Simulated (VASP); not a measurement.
# CaCu2O3: structure and properties in VASP, part 3 of 8

How well does r2SCAN + rVV10 reproduce what experiment finds for CaCu2O3? The cell is relaxed first, and properties follow on it. The start is a computed cell from the Materials Project.

VASP 6.6.1; r2SCAN with rVV10, no spin polarisation; plane waves and PAW (Ca_sv, Cu, O).

Still holding for the runs below: This run has no spin polarisation, although Cu can carry a moment. The k-mesh is coarse for a metal. Oxides and halides of Cu are often magnetic insulators, and a metal at this level, without U or exact exchange, may be an artefact.

So far. Step 2 (Relaxing cell and atoms (r2SCAN + rVV10)): It ends with a largest force of 0.009 eV/Å and a pressure of -0.06 GPa. The relaxed cell has a, b, c = 4.054, 10.231, 3.458 Å (conventional setting).

## 3. Second relaxation

A relaxation keeps the plane waves of the cell it began with, so it is repeated from the new cell, on a basis made for it. The mesh changes with the cell too.

INCAR

```
SYSTEM = CaCu2O3
PREC = Accurate
ENCUT = 520
EDIFF = 1E-06
NELM = 100
ISMEAR = 0
SIGMA = 0.05
LREAL = .FALSE.
ALGO = Normal
METAGGA = R2SCAN
LUSE_VDW = .TRUE.
IVDW_NL = 2
BPARAM = 11.95
CPARAM = 0.0093
LASPH = .TRUE.
NBANDS = 62
LORBIT = 11
LWAVE = .FALSE.
LCHARG = .FALSE.
KPAR = 4
NCORE = 2
IBRION = 2
NSW = 60
ISIF = 3
EDIFFG = -0.01
```

POSCAR

```
CaCu2O3
1.0
    4.0537761648      0.0000000000      0.0000000000
    0.0000000000     10.2307341413      0.0000000000
    0.0000000000      0.0000000000      3.4576592270
Ca Cu O
2 4 6
Direct
    0.0000000000      0.0000000000      0.3649935645
    0.5000000000      0.5000000000      0.6350064355
    0.0000000000      0.6657396220      0.1324772355
    0.0000000000      0.3342603780      0.1324772355
    0.5000000000      0.8342603780      0.8675227645
    0.5000000000      0.1657396220      0.8675227645
    0.5000000000      0.0000000000      0.6449507537
    0.0000000000      0.5000000000      0.3550492463
    0.0000000000      0.1682634275      0.8936728481
    0.5000000000      0.6682634275      0.1063271519
    0.5000000000      0.3317365725      0.1063271519
    0.0000000000      0.8317365725      0.8936728481
```

KPOINTS

```
Automatic mesh
0
Gamma
5 2 6
0 0 0
```

Potentials, in the order of the species: Ca_sv, Cu and O (PBE family, release 64).

Command:

```
> mpirun -np 8 vasp_std
```

Output:

```text
[banner, memory and clock lines left out]
running    8 mpi-ranks, on    1 nodes
 distrk:  each k-point on    2 cores,    4 groups
 distr:  one band on    2 cores,    1 groups

 POSCAR found type information on POSCAR CaCuO
 POSCAR found :  3 types and      12 ions
 [... a notice as in an earlier step ...]

 [... a notice as in an earlier step ...]

 LDA part: xc-table for (None), standard interpolation
 POSCAR, INCAR and KPOINTS ok, starting setup
 FFT: planning ... GRIDC
 FFT: planning ... GRID_SOFT
 FFT: planning ... GRID
 WAVECAR not read
 entering main loop
       N       E                     dE             d eps       ncg     rms          rms(c)
Total rVV10 correction in eV:      2.6314166   103.7189415
Total rVV10 correction in eV:      2.6314166   103.7189415
Total rVV10 correction in eV:      2.6314166   103.7189415
Total rVV10 correction in eV:      2.6314166   103.7189415
DAV:   1     0.130172182664E+04    0.13017E+04   -0.46325E+04  2976   0.224E+03
DAV:   2     0.130564653048E+03   -0.11712E+04   -0.11139E+04  3038   0.580E+02
DAV:   3    -0.120500505622E+03   -0.25107E+03   -0.23681E+03  3980   0.264E+02
DAV:   4    -0.151446428750E+03   -0.30946E+02   -0.30048E+02  4936   0.951E+01
DAV:   5    -0.153147075662E+03   -0.17006E+01   -0.16851E+01  5664   0.242E+01    0.317E+01
Total rVV10 correction in eV:      2.6487588   103.7189395
Total rVV10 correction in eV:      2.6487588   103.7189395
Total rVV10 correction in eV:      2.6487588   103.7189395
Total rVV10 correction in eV:      2.6487588   103.7189395
DAV:   6    -0.121317258224E+03    0.31830E+02   -0.23069E+02  4526   0.206E+02    0.249E+01
Total rVV10 correction in eV:      2.7040634   103.7189407
Total rVV10 correction in eV:      2.7040634   103.7189407
Total rVV10 correction in eV:      2.7040634   103.7189407
Total rVV10 correction in eV:      2.7040634   103.7189407
DAV:   7    -0.107826730887E+03    0.13491E+02   -0.50153E+01  4098   0.122E+02    0.676E+00
Total rVV10 correction in eV:      2.7299480   103.7189402
Total rVV10 correction in eV:      2.7299480   103.7189402
Total rVV10 correction in eV:      2.7299480   103.7189402
Total rVV10 correction in eV:      2.7299480   103.7189402
DAV:   8    -0.108825894161E+03   -0.99916E+00   -0.11873E+01  4784   0.286E+01    0.336E+00
Total rVV10 correction in eV:      2.8012544   103.7189401
Total rVV10 correction in eV:      2.8012544   103.7189401
Total rVV10 correction in eV:      2.8012544   103.7189401
Total rVV10 correction in eV:      2.8012544   103.7189401
DAV:   9    -0.108821273036E+03    0.46211E-02   -0.91606E-01  4592   0.761E+00    0.968E-01
Total rVV10 correction in eV:      2.7930359   103.7189402
Total rVV10 correction in eV:      2.7930359   103.7189402
Total rVV10 correction in eV:      2.7930359   103.7189402
Total rVV10 correction in eV:      2.7930359   103.7189402
DAV:  10    -0.108807133897E+03    0.14139E-01   -0.14380E-01  4728   0.410E+00    0.553E-01
Total rVV10 correction in eV:      2.7924089   103.7189402
Total rVV10 correction in eV:      2.7924089   103.7189402
Total rVV10 correction in eV:      2.7924089   103.7189402
Total rVV10 correction in eV:      2.7924089   103.7189402
DAV:  11    -0.108806260640E+03    0.87326E-03   -0.28939E-02  4872   0.124E+00    0.261E-01
Total rVV10 correction in eV:      2.7944636   103.7189402
Total rVV10 correction in eV:      2.7944636   103.7189402
Total rVV10 correction in eV:      2.7944636   103.7189402
Total rVV10 correction in eV:      2.7944636   103.7189402
DAV:  12    -0.108805574038E+03    0.68660E-03   -0.50972E-03  5200   0.106E+00    0.780E-02
Total rVV10 correction in eV:      2.7952419   103.7189402
Total rVV10 correction in eV:      2.7952419   103.7189402
Total rVV10 correction in eV:      2.7952419   103.7189402
Total rVV10 correction in eV:      2.7952419   103.7189402
DAV:  13    -0.108805842738E+03   -0.26870E-03   -0.23419E-03  5008   0.454E-01    0.898E-02
Total rVV10 correction in eV:      2.7957190   103.7189402
Total rVV10 correction in eV:      2.7957190   103.7189402
Total rVV10 correction in eV:      2.7957190   103.7189402
Total rVV10 correction in eV:      2.7957190   103.7189402
DAV:  14    -0.108805757219E+03    0.85519E-04   -0.57223E-04  4592   0.155E-01    0.459E-02
Total rVV10 correction in eV:      2.7958187   103.7189402
Total rVV10 correction in eV:      2.7958187   103.7189402
Total rVV10 correction in eV:      2.7958187   103.7189402
Total rVV10 correction in eV:      2.7958187   103.7189402
DAV:  15    -0.108805725082E+03    0.32137E-04   -0.11790E-04  5040   0.154E-01    0.922E-03
Total rVV10 correction in eV:      2.7957972   103.7189402
Total rVV10 correction in eV:      2.7957972   103.7189402
Total rVV10 correction in eV:      2.7957972   103.7189402
Total rVV10 correction in eV:      2.7957972   103.7189402
DAV:  16    -0.108805727197E+03   -0.21153E-05   -0.43247E-05  4432   0.506E-02    0.719E-03
Total rVV10 correction in eV:      2.7958155   103.7189402
Total rVV10 correction in eV:      2.7958155   103.7189402
Total rVV10 correction in eV:      2.7958155   103.7189402
Total rVV10 correction in eV:      2.7958155   103.7189402
DAV:  17    -0.108805725759E+03    0.14380E-05   -0.17273E-06  2232   0.142E-02    0.367E-03
Total rVV10 correction in eV:      2.7958391   103.7189402
Total rVV10 correction in eV:      2.7958391   103.7189402
Total rVV10 correction in eV:      2.7958391   103.7189402
Total rVV10 correction in eV:      2.7958391   103.7189402
DAV:  18    -0.108805726166E+03   -0.40682E-06   -0.14271E-06  2056   0.131E-02
Total rVV10 correction in eV:      2.7958526   103.7189402
Total rVV10 correction in eV:      2.7958526   103.7189402
Total rVV10 correction in eV:      2.7958526   103.7189402
Total rVV10 correction in eV:      2.7958526   103.7189402
Total rVV10 correction in eV:      2.7958473   103.7189402
Total rVV10 correction in eV:      2.7958473   103.7189402
Total rVV10 correction in eV:      2.7958473   103.7189402
Total rVV10 correction in eV:      2.7958473   103.7189402
   1 F= -.10880573E+03 E0= -.10880248E+03  d E =-.108806E+03
 curvature:   0.00 expect dE= 0.000E+00 dE for cont linesearch  0.000E+00
 trial: gam= 0.00000 g(F)=  0.134E-04 g(S)=  0.427E-04 ort = 0.000E+00 (trialstep = 0.100E+01)
 search vector abs. value=  0.560E-04
 reached required accuracy - stopping structural energy minimisation
```

Wall time 1.8 min (8 MPI ranks of Intel Xeon 6975P-C (Granite Rapids), shared host); peak memory 3 GiB.

OUTCAR, selected parts (step 3):

```text
  LATTYP: Found a simple orthorhombic cell.
 ALAT       =     3.4576592270
 B/A-ratio  =     1.1724047683
 C/A-ratio  =     2.9588613191

 Found     24 irreducible k-points:

   k-points           NKPTS =     24   k-points in BZ     NKDIM =     24   number of bands    NBANDS=     62

   dimension x,y,z NGX =    30 NGY =   80 NGZ =   28
   dimension x,y,z NGXF=    60 NGYF=  160 NGZF=   56

   ENCUT  =  520.0 eV  38.22 Ry    6.18 a.u.   7.54 19.02  6.43*2*pi/ulx,y,z

   NELECT =     100.0000    total number of electrons

 E-fermi :   4.2752

 k-point     1 :       0.0000    0.0000    0.0000
  band No.  band energies     occupation
    ...
     48       2.8850      2.00000
     49       3.0178      2.00000
     50       3.2545      2.00000
     51       3.3103      2.00000
     52       3.3135      2.00000
     53       6.7055      0.00000
     54       8.0186      0.00000
     55       9.0169      0.00000
     56       9.1028      0.00000
     57       9.7342      0.00000
    ...

 k-point     2 :       0.2000    0.0000    0.0000
  band No.  band energies     occupation
    ...
     47       2.6625      2.00000
     48       3.0456      2.00000
     49       3.8880      2.00000
     50       4.0358      2.00000
     51       4.0943      2.00000
     52       4.3043      0.40973
     53       7.3050      0.00000
     54       8.1897      0.00000
     55       9.1760      0.00000
     56       9.1916      0.00000
    ...

  Total       -0.0993641     -0.0229092     -0.0146921      0.0000000      0.0000000      0.0000000
  in kB       -1.1101750     -0.2559602     -0.1641516      0.0000000      0.0000000      0.0000000
  external PRESSURE =      -0.5100956 kB  Pullay stress =       0.0000000 kB

 POSITION                                       TOTAL-FORCE (eV/Angst)
 -----------------------------------------------------------------------------------
      0.00000      0.00000      1.26202         0.000000      0.000000      0.001342
      2.02689      5.11537      2.19564         0.000000      0.000000     -0.001342
      0.00000      6.81101      0.45806        -0.000000     -0.000981      0.000799
      0.00000      3.41973      0.45806        -0.000000      0.000981      0.000799
      2.02689      8.53510      2.99960         0.000000      0.000981     -0.000799
      2.02689      1.69564      2.99960         0.000000     -0.000981     -0.000799
      2.02689      0.00000      2.23002         0.000000      0.000000     -0.008973
      0.00000      5.11537      1.22764         0.000000      0.000000      0.008973
      0.00000      1.72146      3.09002         0.000000      0.003720     -0.003548
      2.02689      6.83683      0.36764        -0.000000      0.003720      0.003548
      2.02689      3.39391      0.36764        -0.000000     -0.003720      0.003548
      0.00000      8.50928      3.09002         0.000000     -0.003720     -0.003548
 -----------------------------------------------------------------------------------
    total drift:                                0.000000      0.000000     -0.000000

  FREE ENERGIE OF THE ION-ELECTRON SYSTEM (eV)
  ---------------------------------------------------
  free  energy   TOTEN  =      -108.8057261658 eV

  energy  without entropy=     -108.7992392521  energy(sigma->0) =     -108.80248271

 total charge
# of ion       s       p       d       tot
------------------------------------------
    1        2.034   5.878   0.281   8.193
    2        2.034   5.878   0.281   8.193
    3        0.405   0.419   9.142   9.966
    4        0.405   0.419   9.142   9.966
    5        0.405   0.419   9.142   9.966
    6        0.405   0.419   9.142   9.966
    7        1.562   3.494   0.000   5.056
    8        1.562   3.494   0.000   5.056
    9        1.571   3.424   0.000   4.996
   10        1.571   3.424   0.000   4.996
   11        1.571   3.424   0.000   4.996
   12        1.571   3.424   0.000   4.996
--------------------------------------------------
tot         15.097  34.118  37.130  86.345

[... 4 parts as in an earlier step ...]

[... 7 further parts left out ...]
```

CONTCAR:

```
CaCu2O3
   1.00000000000000
     4.0537761648000004    0.0000000000000000    0.0000000000000000
     0.0000000000000000   10.2307341412999993    0.0000000000000000
     0.0000000000000000    0.0000000000000000    3.4576592270000002
  Ca              Cu              O
     2     4     6
Direct
     0.0000000000000000    0.0000000000000000    0.3649935644999971
     0.5000000000000000    0.5000000000000000    0.6350064355000029
     0.0000000000000000    0.6657396219999967    0.1324772354999979
     0.0000000000000000    0.3342603780000033    0.1324772354999979
     0.5000000000000000    0.8342603780000033    0.8675227645000021
     0.5000000000000000    0.1657396219999967    0.8675227645000021
     0.5000000000000000    0.0000000000000000    0.6449507537000017
     0.0000000000000000    0.5000000000000000    0.3550492462999983
     0.0000000000000000    0.1682634275000012    0.8936728481000031
     0.5000000000000000    0.6682634275000012    0.1063271518999969
     0.5000000000000000    0.3317365724999988    0.1063271518999969
     0.0000000000000000    0.8317365724999988    0.8936728481000031
```

Little changed from the start: no atom moved by 0.005 Å and no cell edge by 0.1 %.

This step gave:

* irreducible k-points: 24
* free energy (TOTEN): -108.8057 eV
* energy at zero smearing: -108.8025 eV
* Fermi energy: 4.275 eV
* pressure: -0.05101 GPa
* SCF cycles over all ionic steps: 18

It ends with a largest force of 0.009 eV/Å and a pressure of -0.05 GPa. The volume moved by under 0.01 %: the run met its threshold at the first step.

[end of part 3 of 8]

[Lines on the potential files, build, host, timing and source positions are cut from VASP's logs without a mark.]

[Logs are printed without paths, hosts, clocks, repeated set-up lines and the standing remarks that a program may print on its own settings, such as how far it seeks lower states.]

[Hosts, paths, dates, database ids (printed as entryN), source tags and the programs' standing remarks are cut or masked in the printed files.]

[A measured line is paired with the nearest computed mode of its activity, which favours agreement.]

[In band tables of VASP the shares of atoms and orbitals are scaled to a sum of 1 inside the atoms' spheres.]
